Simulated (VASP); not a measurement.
Crystal: TiPd.

```
Pd Ti
1.0
     2.81471    0.00000    0.00000
     0.00000    2.81471    0.00000
     0.00000    0.00000    3.86576
Pd Ti
1 1
Cartesian
  1.4074 1.4074 1.9329
  0.0000 0.0000 0.0000
```

The cell comes from a database or a generator and needn't be the stable form of this composition.

```yaml
Program: VASP 6.6.1
Task: relaxation of cell and atoms
Functional: revPBE
Potentials_or_basis: VASP PAW PBE potentials, release 64 (Pd, Ti_sv)
Cutoff: 600 eV
k_mesh: 9 × 9 × 7
Occupations: fermi-dirac, width 0.05 eV
Spin: no spin polarisation
```

At the start: pressure 5.8 GPa; volume 15.31 Å³/atom.

Task: How do energy, volume and symmetry change on relaxing?

Result: Over 6 steps the energy falls by 10.4 meV/atom and the volume is 15.88 Å³/atom (+3.7 %); space group P4/mmm (No. 123, to 0.05 Å).

Step by step:
| step | energy change (eV) | largest force (eV/Å) | pressure (GPa) | volume (Å³) |
| --- | --- | --- | --- | --- |
| 1 | 0.0000 | 0.0000 | 5.76 | 30.63 |
| 2 | 0.0047 | 0.0000 | -5.61 | 33.13 |
| 3 | -0.0200 | 0.0000 | -0.08 | 31.78 |
| 4 | -0.0200 | 0.0000 | 0.02 | 31.75 |
| 5 | -0.0206 | 0.0000 | 0.04 | 31.76 |
| 6 | -0.0209 | 0.0000 | 0.08 | 31.76 |

Final structure:
```
Pd Ti
1.0
     2.86116    0.00000    0.00000
     0.00000    2.86116    0.00000
     0.00000    0.00000    3.88017
Pd Ti
1 1
Direct
  0.50000 0.50000 0.50000
  0.00000 0.00000 0.00000
```

Caveat: the PAW data sets were made with another functional, which shifts forces and pressure a little.

Run time: the revPBE cell relaxation behind this (2 atoms in its input) took 48 s (wall time) on one MPI rank of Intel Xeon 6975P-C (Granite Rapids). Command: `mpirun -np 1 vasp_std > vasp.out`. The host was shared with other jobs.
